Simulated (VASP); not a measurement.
# LiVO2 (R-3m) in VASP: single point with PBEsol+U

Aim: the single point of LiVO2 with PBEsol+U.

Program: VASP 6.6.1. These are calculated values, not measurements. Logs are shortened: lines on timing, memory, paths and dates and some standing lists are left out, and cuts for length are marked.

### 1 The structure

It takes space group R-3m (No. 166, trigonal). The conventional cell has a = 2.837 Å, b = 2.837 Å, c = 14.773 Å, α = 90.00°, β = 90.00°, γ = 120.00°. Li (site symmetry -3m) has 6 O at 2.12 Å as nearest neighbours. Around V (site symmetry -3m) lie 6 O at 1.98 Å. O (site symmetry 3m) has 3 V at 1.98 Å and 3 Li at 2.12 Å as nearest neighbours.

### 2 Single point, PBEsol+U, collinear spin, typed start

Contents of INCAR:

```
SYSTEM = LiVO2
ALGO = Normal ; EDIFF = 1E-6
ENCUT = 520 ; GGA = PS
ISIF = 2 ; ISMEAR = 0
ISPIN = 2 ; KPAR = 4
LASPH = .TRUE. ; LCHARG = .FALSE.
LDAU = .TRUE. ; LDAUJ = 0 0 0
LDAUL = -1 2 -1 ; LDAUPRINT = 1
LDAUTYPE = 2 ; LDAUU = 0 3.25 0
LMAXMIX = 4 ; LORBIT = 11
LREAL = .FALSE. ; LWAVE = .FALSE.
MAGMOM = 0 0 2 -2 0 0 0 0 ; NBANDS = 42
NELM = 150 ; PREC = Accurate
SIGMA = 0.05
```

Contents of KPOINTS:

```
k-points
0
G
  12 12 12
  0 0 0
```

Contents of POSCAR:

```
LiVO2
1.0
    2.8373000000      0.0000000000      0.0000000000
    1.4186500000      2.4571738782      0.0000000000
    1.4186500000     -0.8190579594      9.8489333334
Li V O
2 2 4
Direct
    0.0000000000      0.0000000000      0.0000000000
    0.0000000000      0.5000000000      0.5000000000
    0.5000000000      0.2500000000      0.7500000000
    0.5000000000      0.7500000000      0.2500000000
    0.7582000000      0.1209000000      0.3627000000
    0.7582000000      0.6209000000      0.8627000000
    0.2418000000      0.3791000000      0.1373000000
    0.2418000000      0.8791000000      0.6373000000
```

Potentials or basis: VASP PAW PBE potentials, release 64 (Li_sv, V_sv, O).

Command:

```console
$ cat potpaw_PBE.64/Li_sv/POTCAR potpaw_PBE.64/V_sv/POTCAR potpaw_PBE.64/O/POTCAR > POTCAR
$ mpirun -np 4 vasp_std > vasp.out
```

OUTCAR:

```text
SYSTEM = LiVO2
   EDIFF = 1E-6
   ENCUT = 520
   GGA = PS
   ISIF = 2
   ISMEAR = 0
   ISPIN = 2
   LASPH = .TRUE.
   LORBIT = 11
   LREAL = .FALSE.
   NELM = 150
   PREC = Accurate

 ion  position               nearest neighbor table
   1  0.000  0.000  0.000-   6 2.12   6 2.12   7 2.12   7 2.12   7 2.12   6 2.12
   2  0.000  0.500  0.500-   5 2.12   5 2.12   8 2.12   8 2.12   8 2.12   5 2.12
   3  0.500  0.250  0.750-   8 1.98   6 1.98   8 1.98   6 1.98   6 1.98   8 1.98
   4  0.500  0.750  0.250-   7 1.98   5 1.98   7 1.98   5 1.98   5 1.98   7 1.98
   5  0.758  0.121  0.363-   4 1.98   4 1.98   4 1.98   2 2.12   2 2.12   2 2.12
   6  0.758  0.621  0.863-   3 1.98   3 1.98   3 1.98   1 2.12   1 2.12   1 2.12
   7  0.242  0.379  0.137-   4 1.98   4 1.98   4 1.98   1 2.12   1 2.12   1 2.12
   8  0.242  0.879  0.637-   3 1.98   3 1.98   3 1.98   2 2.12   2 2.12   2 2.12
[... 7 lines left out ...]
 A1 = (   0.0000000000,   1.6381159188,   9.8489333334)
 A2 = (  -1.4186500000,  -0.8190579594,   9.8489333334)
 A3 = (   1.4186500000,  -0.8190579594,   9.8489333334)

Analysis of symmetry for initial positions (statically):
=====================================================================
 Subroutine PRICEL returns following result:

  LATTYP: Found a trigonal (rhomboedric) cell.
 ALAT       =     5.1897780025
 COS(alpha) =     0.8505544600
[... 12 lines left out ...]
 Subroutine GETGRP returns: Found 12 space group operations
 (whereof 12 operations were pure point group operations)
 out of a pool of 12 trial point group operations.

The static configuration has the point symmetry D_3d.

Analysis of symmetry for dynamics (positions and initial velocities):
=====================================================================
 Subroutine PRICEL returns following result:

  LATTYP: Found a trigonal (rhomboedric) cell.
 ALAT       =     5.1897780025
 COS(alpha) =     0.8505544600
[... 12 lines left out ...]
 Subroutine GETGRP returns: Found 12 space group operations
 (whereof 12 operations were pure point group operations)
 out of a pool of 12 trial point group operations.

The dynamic configuration has the point symmetry D_3d.

Analysis of structural, dynamic, and magnetic symmetry:
=====================================================================
 Subroutine PRICEL returns following result:

  LATTYP: Found a trigonal (rhomboedric) cell.
 ALAT       =     5.1897780025
 COS(alpha) =     0.8505544600
[... 12 lines left out ...]
 Subroutine GETGRP returns: Found 12 space group operations
 (whereof 12 operations were pure point group operations)
 out of a pool of 12 trial point group operations.

The overall configuration has the point symmetry D_3d.

 Subroutine INISYM returns: Found 12 space group operations
 (whereof 12 operations are pure point group operations),
 and found     2 'primitive' translations

----------------------------------------------------------------------------------------

                                     Primitive cell

  volume of cell :      34.3321

  direct lattice vectors                    reciprocal lattice vectors
    -1.418650000 -0.819057959 -4.924466667    -0.352447750 -0.203485803 -0.067689225
    -0.000000000  1.638115919 -4.924466667     0.000000000  0.406971606 -0.067689225
     1.418650000 -0.819057959 -4.924466667     0.352447750 -0.203485803 -0.067689225

  length of vectors
     5.189778002  5.189778002  5.189778002     0.412562383  0.412562383  0.412562383

  position of ions in fractional coordinates (direct lattice)
     0.000000000  0.000000000  0.000000000
     0.500000000  0.500000000  0.500000000
     0.758200000  0.758200000  0.758200000
     0.241800000  0.241800000  0.241800000

[... 150 lines left out ...]
  o =  0.2200  v =  0.0000  0.0000  0.0000  0.0000  0.0000  0.0000 -0.7967 -0.0000 -0.0000 -0.6044      0.0000  0.0000  0.0000  0.0000  0.0000  0.0000  0.0000  0.0000  0.0000  0.0000
  o =  0.2630  v =  0.6451  0.0000 -0.0000  0.7641  0.0000  0.0000  0.0000  0.0000  0.0000  0.0000      0.0000  0.0000  0.0000  0.0000  0.0000  0.0000  0.0000  0.0000  0.0000  0.0000
  o =  0.2630  v =  0.0000 -0.7641 -0.0000  0.0000 -0.6451  0.0000  0.0000  0.0000  0.0000  0.0000      0.0000  0.0000  0.0000  0.0000  0.0000  0.0000  0.0000  0.0000  0.0000  0.0000
  o =  0.9006  v = -0.7641  0.0000 -0.0000  0.6451  0.0000  0.0000  0.0000  0.0000  0.0000  0.0000      0.0000  0.0000  0.0000  0.0000  0.0000  0.0000  0.0000  0.0000  0.0000  0.0000
  o =  0.9006  v =  0.0000 -0.6451  0.0000  0.0000  0.7641  0.0000  0.0000  0.0000  0.0000  0.0000      0.0000  0.0000  0.0000  0.0000  0.0000  0.0000  0.0000  0.0000  0.0000  0.0000

atom =   4  type =  2  l = 2

 onsite density matrix

spin component  1

  0.1194  0.0000 -0.0000  0.0763 -0.0000
  0.0000  0.1621  0.0000 -0.0000  0.0763
 -0.0000  0.0000  0.0687  0.0000  0.0000
  0.0763 -0.0000  0.0000  0.1621 -0.0000
 -0.0000  0.0763  0.0000 -0.0000  0.1194

spin component  2

  0.6352  0.0000  0.0000 -0.3143 -0.0000
  0.0000  0.5284 -0.0000 -0.0000 -0.3143
  0.0000 -0.0000  0.1379 -0.0000  0.0000
 -0.3143 -0.0000 -0.0000  0.5284  0.0000
 -0.0000 -0.3143  0.0000  0.0000  0.6352

 occupancies and eigenvectors

  o =  0.0615  v = -0.7967  0.0000 -0.0000  0.6044 -0.0000  0.0000  0.0000  0.0000  0.0000  0.0000      0.0000  0.0000  0.0000  0.0000  0.0000  0.0000  0.0000  0.0000  0.0000  0.0000
  o =  0.0615  v =  0.0000 -0.6044 -0.0000  0.0000  0.7967  0.0000  0.0000  0.0000  0.0000  0.0000      0.0000  0.0000  0.0000  0.0000  0.0000  0.0000  0.0000  0.0000  0.0000  0.0000
  o =  0.0687  v =  0.0000  0.0000 -1.0000 -0.0000 -0.0000  0.0000  0.0000  0.0000  0.0000  0.0000      0.0000  0.0000  0.0000  0.0000  0.0000  0.0000  0.0000  0.0000  0.0000  0.0000
  o =  0.1379  v =  0.0000  0.0000  0.0000  0.0000  0.0000  0.0000  0.0000 -1.0000  0.0000  0.0000      0.0000  0.0000  0.0000  0.0000  0.0000  0.0000  0.0000  0.0000  0.0000  0.0000
  o =  0.2200  v = -0.6044  0.0000  0.0000 -0.7967  0.0000  0.0000  0.0000  0.0000  0.0000  0.0000      0.0000  0.0000  0.0000  0.0000  0.0000  0.0000  0.0000  0.0000  0.0000  0.0000
  o =  0.2200  v =  0.0000 -0.7967 -0.0000 -0.0000 -0.6044  0.0000  0.0000  0.0000  0.0000  0.0000      0.0000  0.0000  0.0000  0.0000  0.0000  0.0000  0.0000  0.0000  0.0000  0.0000
  o =  0.2630  v =  0.0000  0.0000  0.0000  0.0000  0.0000 -0.6451  0.0000  0.0000 -0.7641 -0.0000      0.0000  0.0000  0.0000  0.0000  0.0000  0.0000  0.0000  0.0000  0.0000  0.0000
  o =  0.2630  v =  0.0000  0.0000  0.0000  0.0000  0.0000  0.0000  0.7641  0.0000  0.0000  0.6451      0.0000  0.0000  0.0000  0.0000  0.0000  0.0000  0.0000  0.0000  0.0000  0.0000
  o =  0.9006  v =  0.0000  0.0000  0.0000  0.0000  0.0000 -0.7641  0.0000 -0.0000  0.6451  0.0000      0.0000  0.0000  0.0000  0.0000  0.0000  0.0000  0.0000  0.0000  0.0000  0.0000
  o =  0.9006  v =  0.0000  0.0000  0.0000  0.0000  0.0000  0.0000  0.6451 -0.0000  0.0000 -0.7641      0.0000  0.0000  0.0000  0.0000  0.0000  0.0000  0.0000  0.0000  0.0000  0.0000

 number of electron      55.9999994 magnetization       0.0000000

 Free energy of the ion-electron system (eV)
  ---------------------------------------------------
  ext. energy  EPLUGINS =         0.00000000
  ---------------------------------------------------
  free energy    TOTEN  =       -57.40373039 eV

  energy without entropy =      -57.40373039  energy(sigma->0) =      -57.40373039

 E-fermi :   7.5019     XC(G=0): -11.9539

 val. band max:        7.0731301065   @ k =   0.0000   0.5000   0.0000
 cond. band min:       8.5892690762   @ k =  -0.3333   0.3333   0.0833
 fundamental gap:      1.5161389697
 Fermi energy:         7.5019267687

 spin component 1

 k-point     1 :       0.0000    0.0000    0.0000
  band No.  band energies     occupation
      1     -57.9019      1.00000
      2     -56.0712      1.00000
      3     -37.4650      1.00000
      4     -37.4644      1.00000
      5     -32.1508      1.00000
      6     -31.5614      1.00000
[... 2057 lines left out ...]
     39      17.0737      0.00000
     40      17.7135      0.00000

 [... further k-points ...]

 [bands above 40 left out]

------------------------ aborting loop because EDIFF is reached ----------------------------------------

  FORCE on cell =-STRESS in cart. coord.  units (eV):
  Direction    XX          YY          ZZ          XY          YZ          ZX
  --------------------------------------------------------------------------------------
  -------------------------------------------------------------------------------------
  Total        9.0394537      9.0394537      3.2055936      0.0000000     -0.0000000      0.0000000
  in kB      210.9222620    210.9222620     74.7977796      0.0000000     -0.0000000      0.0000000
  external PRESSURE =     165.5474345 kB  Pullay stress =       0.0000000 kB

 VOLUME and BASIS-vectors are now :
 -----------------------------------------------------------------------------
  energy-cutoff  :      520.00
  volume of cell :       68.66
      direct lattice vectors                 reciprocal lattice vectors
     2.837300000  0.000000000  0.000000000     0.352447750 -0.203485803 -0.067689225
     1.418650000  2.457173878  0.000000000     0.000000000  0.406971606  0.033844613
     1.418650000 -0.819057959  9.848933333     0.000000000  0.000000000  0.101533838

 POSITION                                       TOTAL-FORCE (eV/Angst)
 -----------------------------------------------------------------------------------
      0.00000      0.00000      0.00000         0.000000      0.000000      0.000000
      1.41865      0.81906      4.92447         0.000000      0.000000      0.000000
      2.83730      0.00000      7.38670         0.000000     -0.000000      0.000000
      2.83730      1.63812      2.46223         0.000000     -0.000000      0.000000
      2.83730     -0.00000      3.57221         0.000000     -0.000000      1.183475
      4.25595      0.81906      8.49667         0.000000     -0.000000      1.183475
      1.41865      0.81906      1.35226        -0.000000      0.000000     -1.183475
      2.83730      1.63812      6.27673        -0.000000      0.000000     -1.183475
 -----------------------------------------------------------------------------------
    total drift:                                0.000000      0.000000     -0.000000

  FREE ENERGIE OF THE ION-ELECTRON SYSTEM (eV)
  ---------------------------------------------------
  free  energy   TOTEN  =       -57.4037303949 eV

  energy  without entropy=      -57.4037303949  energy(sigma->0) =      -57.40373039

 total charge

# of ion       s       p       d       tot
------------------------------------------
    1        2.017   0.056   0.000   2.073
    2        2.017   0.056   0.000   2.073
    3        2.263   6.309   3.062  11.634
    4        2.263   6.309   3.062  11.634
    5        1.551   3.532   0.000   5.083
    6        1.551   3.532   0.000   5.083
    7        1.551   3.532   0.000   5.083
    8        1.551   3.532   0.000   5.083
--------------------------------------------------
tot         14.761  26.858   6.124  47.743

 magnetization (x)

# of ion       s       p       d       tot
------------------------------------------
    1        0.000   0.000   0.000   0.000
    2        0.000   0.000   0.000   0.000
    3        0.016   0.015   1.827   1.858
    4       -0.016  -0.015  -1.827  -1.858
    5        0.001  -0.014   0.000  -0.012
    6       -0.001   0.014   0.000   0.012
    7        0.001  -0.014   0.000  -0.012
    8       -0.001   0.014   0.000   0.012
--------------------------------------------------
tot          0.000   0.000   0.000   0.000
```

Wall time 5.3 min (4 MPI ranks of Intel Xeon Platinum 8488C (Sapphire Rapids), shared host); peak memory 0.79 GiB.

Results:

```
Free energy                                           : -57.4037 eV
Largest force                                         : 1.183 eV/Å
Band gap on the k mesh                                : 1.52 eV
Net moment                                            : 0.00 μB per cell
Site moments                                          : Li +0.00; V +1.86, -1.86; O -0.01, +0.01 μB
Valence electrons inside the program's atomic spheres : Li 2.07; V 11.63; O 5.08
```

Forces in eV/Å, atoms in the order of the input:
```
Li   0.000  0.000  0.000
Li   0.000  0.000  0.000
V    0.000  0.000  0.000
V    0.000  0.000  0.000
O    0.000  0.000  1.183
O    0.000  0.000  1.183
O    0.000  0.000 -1.183
O    0.000  0.000 -1.183
```

Eigenvalues of the final occupation matrices:
```tsv
site	spin	trace	eigenvalues
site 3 d	1	2.47	0.14 0.26 0.26 0.90 0.90
site 3 d	2	0.63	0.06 0.06 0.07 0.22 0.22
site 4 d	1	0.63	0.06 0.06 0.07 0.22 0.22
site 4 d	2	2.47	0.14 0.26 0.26 0.90 0.90
```

Caveat: the cutoff is under 1.25 times the usual one of these potentials, so pressure, stress and relaxed cells hold a basis-set (Pulay) error; the PAW data sets were made with another functional, which shifts forces and pressure a little. The state reached can hang on the start; a lower one may exist.
